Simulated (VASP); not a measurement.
# MoPt (P-6m2) in VASP: notebook

Runs on MoPt. Level: PBEsol. Tasks: single point.

All numbers are computed with VASP 6.6.1; they aren't measurements. Logs are shortened: lines on timing, memory, paths and dates and some standing lists are left out, and cuts for length are marked.

## Step 1: The crystal as given

Symmetry: P-6m2, No. 187, hexagonal system. Conventional cell: a = 2.744 Å, b = 2.744 Å, c = 4.403 Å, α = 90.00°, β = 90.00°, γ = 120.00°. Mo (site symmetry -6m2) is surrounded by 6 Pt at 2.71 Å and 6 Mo at 2.74 Å. Pt (site symmetry -6m2) has 6 Mo at 2.71 Å and 6 Pt at 2.74 Å as nearest neighbours.

The cell comes from a database or a generator and needn't be the stable form of this composition.

## Step 2: Single point, PBEsol

File INCAR:

```
  ALGO = Normal
  EDIFF = 1E-6
  ENCUT = 520
  GGA = PS
  ISIF = 2
  ISMEAR = 0
  LASPH = True
  LCHARG = False
  LREAL = False
  LWAVE = False
  NBANDS = 19
  NELM = 100
  PREC = Accurate
  SIGMA = 0.05
```

File KPOINTS:

```
k-points
0
Gamma
  12 12 7
```

File POSCAR:

```
MoPt
1.0
    2.7441350585      0.0000000000      0.0000000000
   -1.3720670429      2.3764906466      0.0000000000
    0.0000000000      0.0000000000      4.4029952041
Mo Pt
1 1
Direct
    0.6666666667      0.3333333333      0.0000000000
    0.3333333333      0.6666666667      0.5000000000
```

Potentials or basis: VASP PAW PBE potentials, release 64 (Mo_sv, Pt).

Command:

```console
$ cat potpaw_PBE.64/Mo_sv/POTCAR potpaw_PBE.64/Pt/POTCAR > POTCAR
$ mpirun -np 1 vasp_std > vasp.out
```

OUTCAR:

```text
EDIFF = 1E-6
   ENCUT = 520
   GGA = PS
   ISIF = 2
   ISMEAR = 0
   LASPH = True
   LREAL = False
   NELM = 100
   PREC = Accurate

 ion  position               nearest neighbor table
   1  0.667  0.333  0.000-   2 2.71   2 2.71   2 2.71   2 2.71   2 2.71   2 2.71
   2  0.333  0.667  0.500-   1 2.71   1 2.71   1 2.71   1 2.71   1 2.71   1 2.71

  LATTYP: Found a hexagonal cell.
 ALAT       =     2.7441350585
 C/A-ratio  =     1.6045111156

  Lattice vectors:

 A1 = (   2.7441350585,   0.0000000000,   0.0000000000)
 A2 = (  -1.3720670429,   2.3764906466,   0.0000000000)
 A3 = (   0.0000000000,   0.0000000000,   4.4029952041)

Analysis of symmetry for initial positions (statically):
=====================================================================
 Subroutine PRICEL returns:
 Original cell was already a primitive cell.

 Routine SETGRP: Setting up the symmetry group for a
 hexagonal supercell.

 Subroutine GETGRP returns: Found 12 space group operations
 (whereof 12 operations were pure point group operations)
 out of a pool of 24 trial point group operations.

The static configuration has the point symmetry D_3h.

Analysis of symmetry for dynamics (positions and initial velocities):
=====================================================================
 Subroutine PRICEL returns:
 Original cell was already a primitive cell.

 Routine SETGRP: Setting up the symmetry group for a
 hexagonal supercell.

 Subroutine GETGRP returns: Found 12 space group operations
 (whereof 12 operations were pure point group operations)
 out of a pool of 24 trial point group operations.

The dynamic configuration has the point symmetry D_3h.

 Subroutine INISYM returns: Found 12 space group operations
 (whereof 12 operations are pure point group operations),
 and found     1 'primitive' translations

----------------------------------------------------------------------------------------

                                     Primitive cell

  volume of cell :      28.7137

  direct lattice vectors                    reciprocal lattice vectors
     2.744135058  0.000000000  0.000000000     0.364413551  0.210394189  0.000000000
    -1.372067043  2.376490647  0.000000000     0.000000000  0.420788528  0.000000000
     0.000000000  0.000000000  4.402995204     0.000000000  0.000000000  0.227118122

  length of vectors
     2.744135058  2.744134793  4.402995204     0.420788487  0.420788528  0.227118122

  position of ions in fractional coordinates (direct lattice)
     0.666666667  0.333333333  0.000000000
     0.333333333  0.666666667  0.500000000

  ion indices of the primitive-cell ions
   primitive index   ion index
                 1           1
                 2           2

----------------------------------------------------------------------------------------

 KPOINTS: k-points

Automatic generation of k-mesh.
 Grid dimensions read from file:
 generate k-points for:   12   12    7

 Generating k-lattice:

  Cartesian coordinates                     Fractional coordinates (reciprocal lattice)
     0.030367796  0.017532849  0.000000000     0.083333333  0.000000000  0.000000000
     0.000000000  0.035065711  0.000000000     0.000000000  0.083333333  0.000000000
     0.000000000  0.000000000  0.032445446     0.000000000  0.000000000  0.142857143

  Length of vectors
     0.035065707  0.035065711  0.032445446

  Shift w.r.t. Gamma in fractional coordinates (k-lattice)
     0.000000000  0.000000000  0.000000000

 Subroutine IBZKPT returns following result:
 ===========================================

 Found     76 irreducible k-points:

 Following reciprocal coordinates:
            Coordinates               Weight
  0.000000  0.000000  0.000000      1.000000
  0.083333  0.000000  0.000000      6.000000
  0.166667  0.000000  0.000000      6.000000
  0.250000  0.000000  0.000000      6.000000
  0.333333  0.000000  0.000000      6.000000
  0.416667  0.000000  0.000000      6.000000
[... 16 lines left out ...]
  0.250000  0.000000  0.142857     12.000000
  0.333333  0.000000  0.142857     12.000000
 [... further k-points ...]
   k-points           NKPTS =     76   k-points in BZ     NKDIM =     76   number of bands    NBANDS=     19
   number of dos      NEDOS =    301   number of ions     NIONS =      2
   total plane-waves  NPLWV =  14400
   dimension x,y,z NGX =    20 NGY =   20 NGZ =   36
   dimension x,y,z NGXF=    40 NGYF=   40 NGZF=   72
   ions per type =               1   1
   NGX,Y,Z   is equivalent  to a cutoff of  12.12, 12.12, 13.59 a.u.
   NGXF,Y,Z  is equivalent  to a cutoff of  24.23, 24.23, 27.19 a.u.
 SYSTEM =  unknown system
   PREC   = accura    normal or accurate (medium, high low for compatibility)
   ISTART =      0    job   : 0-new  1-cont  2-samecut
   ICHARG =      2    charge: 1-file 2-atom 10-const
   ISPIN  =      1    spin polarized calculation?
   LNONCOLLINEAR =      F non collinear calculations
   LSORBIT =      F    spin-orbit coupling
   LASPH  =      T    aspherical Exc in radial PAW
   ENCUT  =  520.0 eV  38.22 Ry    6.18 a.u.   5.10  5.10  8.19*2*pi/ulx,y,z
   NELM   =    100;   NELMIN=  2; NELMDL= -5     # of ELM steps
   EDIFF  = 0.1E-05   stopping-criterion for ELM
   LREAL  =      F    real-space projection
   EDIFFG = 0.1E-04   stopping-criterion for IOM
   NSW    =      0    number of steps for IOM
   IBRION =     -1    ionic relax: 0-MD 1-quasi-New 2-CG
   NFREE  =      0    steps in history (QN), initial steepest desc. (CG)
   ISIF   =      2    stress and relaxation
   ISYM   =      2    0-nonsym 1-usesym 2-fastsym
   POTIM  = 0.5000    time-step for ionic-motion
   TEBEG  =    0.0;   TEEND  =   0.0 temperature during run
   PSTRESS=    0.0 pullay stress
   NELECT =      24.0000    total number of electrons
   NUPDOWN=      -1.0000    fix difference up-down
   EMIN   =  10.00;   EMAX   =-10.00  energy-range for DOS
   EFERMI =   0.00;   METHOD = LEGACY
   ISMEAR =     0;   SIGMA  =   0.05  broadening in eV -4-tet -1-fermi 0-gaus
   EFERMI_NEDOS =   21; number of points for ismear=-14 and -15
   IALGO  =     38    algorithm
   IMIX   =      4    mixing-type and parameters
     AMIX     =   0.40;   BMIX     =  1.00
     AMIX_MAG =   1.60;   BMIX_MAG =  1.00
  volume/ion in A,a.u.               =      14.36        96.88
  Fermi-wavevector in a.u.,A,eV,Ry     =   1.542110  2.914165 32.356053  2.378103
  Thomas-Fermi vector in A             =   2.647961
   LORBIT       =      0    0 simple, 1 ext, 2 COOP (PROOUT), +10 PAW based schemes
   GGA     = PS    functional components
   LHFCALC =     F    Hartree Fock is set to
   AEXX    =    0.0000 exact exchange contribution
   IVDW    =     0    specifies the selected vdW correction
   LEPSILON=     F    determine dielectric tensor
   LRPA    =     F    only Hartree local field effects (RPA)
 non-spin polarized calculation
 Gauss-broadening in eV      SIGMA  =   0.05
  energy-cutoff  :      520.00
  volume of cell :       28.71
 maximum number of plane-waves:       786
   NGX = 11   NGY = 11   NGZ = 17

 number of electron      23.9999996 magnetization

 Free energy of the ion-electron system (eV)
  ---------------------------------------------------
  ext. energy  EPLUGINS =         0.00000000
  ---------------------------------------------------
  free energy    TOTEN  =       -19.04750286 eV

  energy without entropy =      -19.04509180  energy(sigma->0) =      -19.04629733

 E-fermi :  13.1837     XC(G=0): -13.9741

 val. band max:       13.1595163128   @ k =   0.0833   0.0833   0.0000
 cond. band min:      13.1925269556   @ k =   0.2500   0.0833   0.1429
 fundamental gap:      0.0330106427
 Fermi energy:        13.1836744811

 k-point     1 :       0.0000    0.0000    0.0000
  band No.  band energies     occupation
      1     -47.8284      2.00000
      2     -22.0870      2.00000
      3     -21.1772      2.00000
      4     -21.1772      2.00000
      5       3.1611      2.00000
      6       6.2223      2.00000
[... 11 lines left out ...]
     18      26.6342      0.00000
     19      28.7950      0.00000

 k-point     2 :       0.0833    0.0000    0.0000
  band No.  band energies     occupation
      1     -47.8142      2.00000
      2     -22.0743      2.00000
      3     -21.2719      2.00000
      4     -21.1983      2.00000
      5       3.4290      2.00000
      6       6.4088      2.00000
[... 11 lines left out ...]
     18      27.1771      0.00000
     19      29.1401      0.00000

 k-point     3 :       0.1667    0.0000    0.0000
  band No.  band energies     occupation
      1     -47.7751      2.00000
      2     -22.0395      2.00000
      3     -21.5259      2.00000
      4     -21.2555      2.00000
      5       4.1750      2.00000
      6       6.8414      2.00000
[... 11 lines left out ...]
     18      28.1726      0.00000
     19      29.6257      0.00000

 k-point     4 :       0.2500    0.0000    0.0000
  band No.  band energies     occupation
      1     -47.7213      2.00000
      2     -21.9915      2.00000
      3     -21.8627      2.00000
      4     -21.3328      2.00000
      5       5.1571      2.00000
      6       7.0883      2.00000
[... 11 lines left out ...]
     18      26.3933      0.00000
     19      28.4583      0.00000

 k-point     5 :       0.3333    0.0000    0.0000
  band No.  band energies     occupation
      1     -47.6669      2.00000
      2     -22.1888      2.00000
      3     -21.9430      2.00000
      4     -21.4091      2.00000
      5       5.7522      2.00000
      6       7.1436      2.00000
[... 11 lines left out ...]
     18      23.4578      0.00000
     19      27.1625      0.00000
[... 334 lines left out ...]
      2     -22.0817      2.00000
      3     -21.2718      2.00000
      4     -21.1984      2.00000
      5       3.6151      2.00000
      6       6.5122      2.00000
[... 11 lines left out ...]
     18      26.7712      0.00000
     19      29.4548      0.00000

 k-point    22 :       0.1667    0.0000    0.1429
  band No.  band energies     occupation
      1     -47.7747      2.00000
      2     -22.0452      2.00000
      3     -21.5253      2.00000
      4     -21.2558      2.00000
      5       4.3407      2.00000
      6       6.9369      2.00000
[... 11 lines left out ...]
     18      27.9189      0.00000
     19      29.3955      0.00000

 k-point    23 :       0.2500    0.0000    0.1429
  band No.  band energies     occupation
      1     -47.7211      2.00000
      2     -21.9952      2.00000
      3     -21.8614      2.00000
      4     -21.3332      2.00000
      5       5.2585      2.00000
      6       7.1585      2.00000
[... 11 lines left out ...]
     18      26.6757      0.00000
     19      28.6565      0.00000

 k-point    24 :       0.3333    0.0000    0.1429
  band No.  band energies     occupation
      1     -47.6668      2.00000
      2     -22.1874      2.00000
      3     -21.9441      2.00000
      4     -21.4096      2.00000
      5       5.7427      2.00000
      6       6.9940      2.00000
[... 11 lines left out ...]
     18      24.8717      0.00000
     19      27.6354      0.00000

 [... further k-points ...]
[... 5 lines left out ...]
  --------------------------------------------------------------------------------------
  -------------------------------------------------------------------------------------
  Total        2.3087143      2.3087142      3.0452621      0.0000005      0.0000000      0.0000000
  in kB      128.8222749    128.8222721    169.9203727      0.0000264      0.0000000      0.0000000
  external PRESSURE =     142.5216399 kB  Pullay stress =       0.0000000 kB

 VOLUME and BASIS-vectors are now :
 -----------------------------------------------------------------------------
  energy-cutoff  :      520.00
  volume of cell :       28.71
      direct lattice vectors                 reciprocal lattice vectors
     2.744135058  0.000000000  0.000000000     0.364413551  0.210394189  0.000000000
    -1.372067043  2.376490647  0.000000000     0.000000000  0.420788528  0.000000000
     0.000000000  0.000000000  4.402995204     0.000000000  0.000000000  0.227118122

 POSITION                                       TOTAL-FORCE (eV/Angst)
 -----------------------------------------------------------------------------------
      1.37207      0.79216      0.00000         0.000000      0.000000      0.000000
      0.00000      1.58433      2.20150        -0.000000      0.000000      0.000000
 -----------------------------------------------------------------------------------
    total drift:                                0.000001      0.000000      0.000000

  FREE ENERGIE OF THE ION-ELECTRON SYSTEM (eV)
  ---------------------------------------------------
  free  energy   TOTEN  =       -19.0475028584 eV

  energy  without entropy=      -19.0450918015  energy(sigma->0) =      -19.04629733
```

Run time: 15 s. Hardware: 1 thread of Intel Xeon 6975P-C (Granite Rapids), shared host; peak memory 0.17 GiB.

Results:

| Quantity | Value |
| --- | --- |
| Free energy | -19.0475 eV |
| Pressure | 14.3 GPa |
| Band gap on the k mesh | none (metal or under the smearing width) |

Levels at points of the mesh, in eV from the Fermi level:
```csv
k point,band 9,band 10,band 11,band 12,band 13,band 14,band 15,band 16
"(0.00, 0.00, 0.00)",-2.73,-2.63,-2.63,-0.79,-0.79,0.29,2.35,2.35
"(0.50, 0.00, 0.00)",-2.71,-2.37,-1.73,-0.43,2.66,3.18,4.35,6.18
```

Caveat: the PAW data sets were made with another functional, which shifts forces and pressure a little.

[end of part 1 of 3]
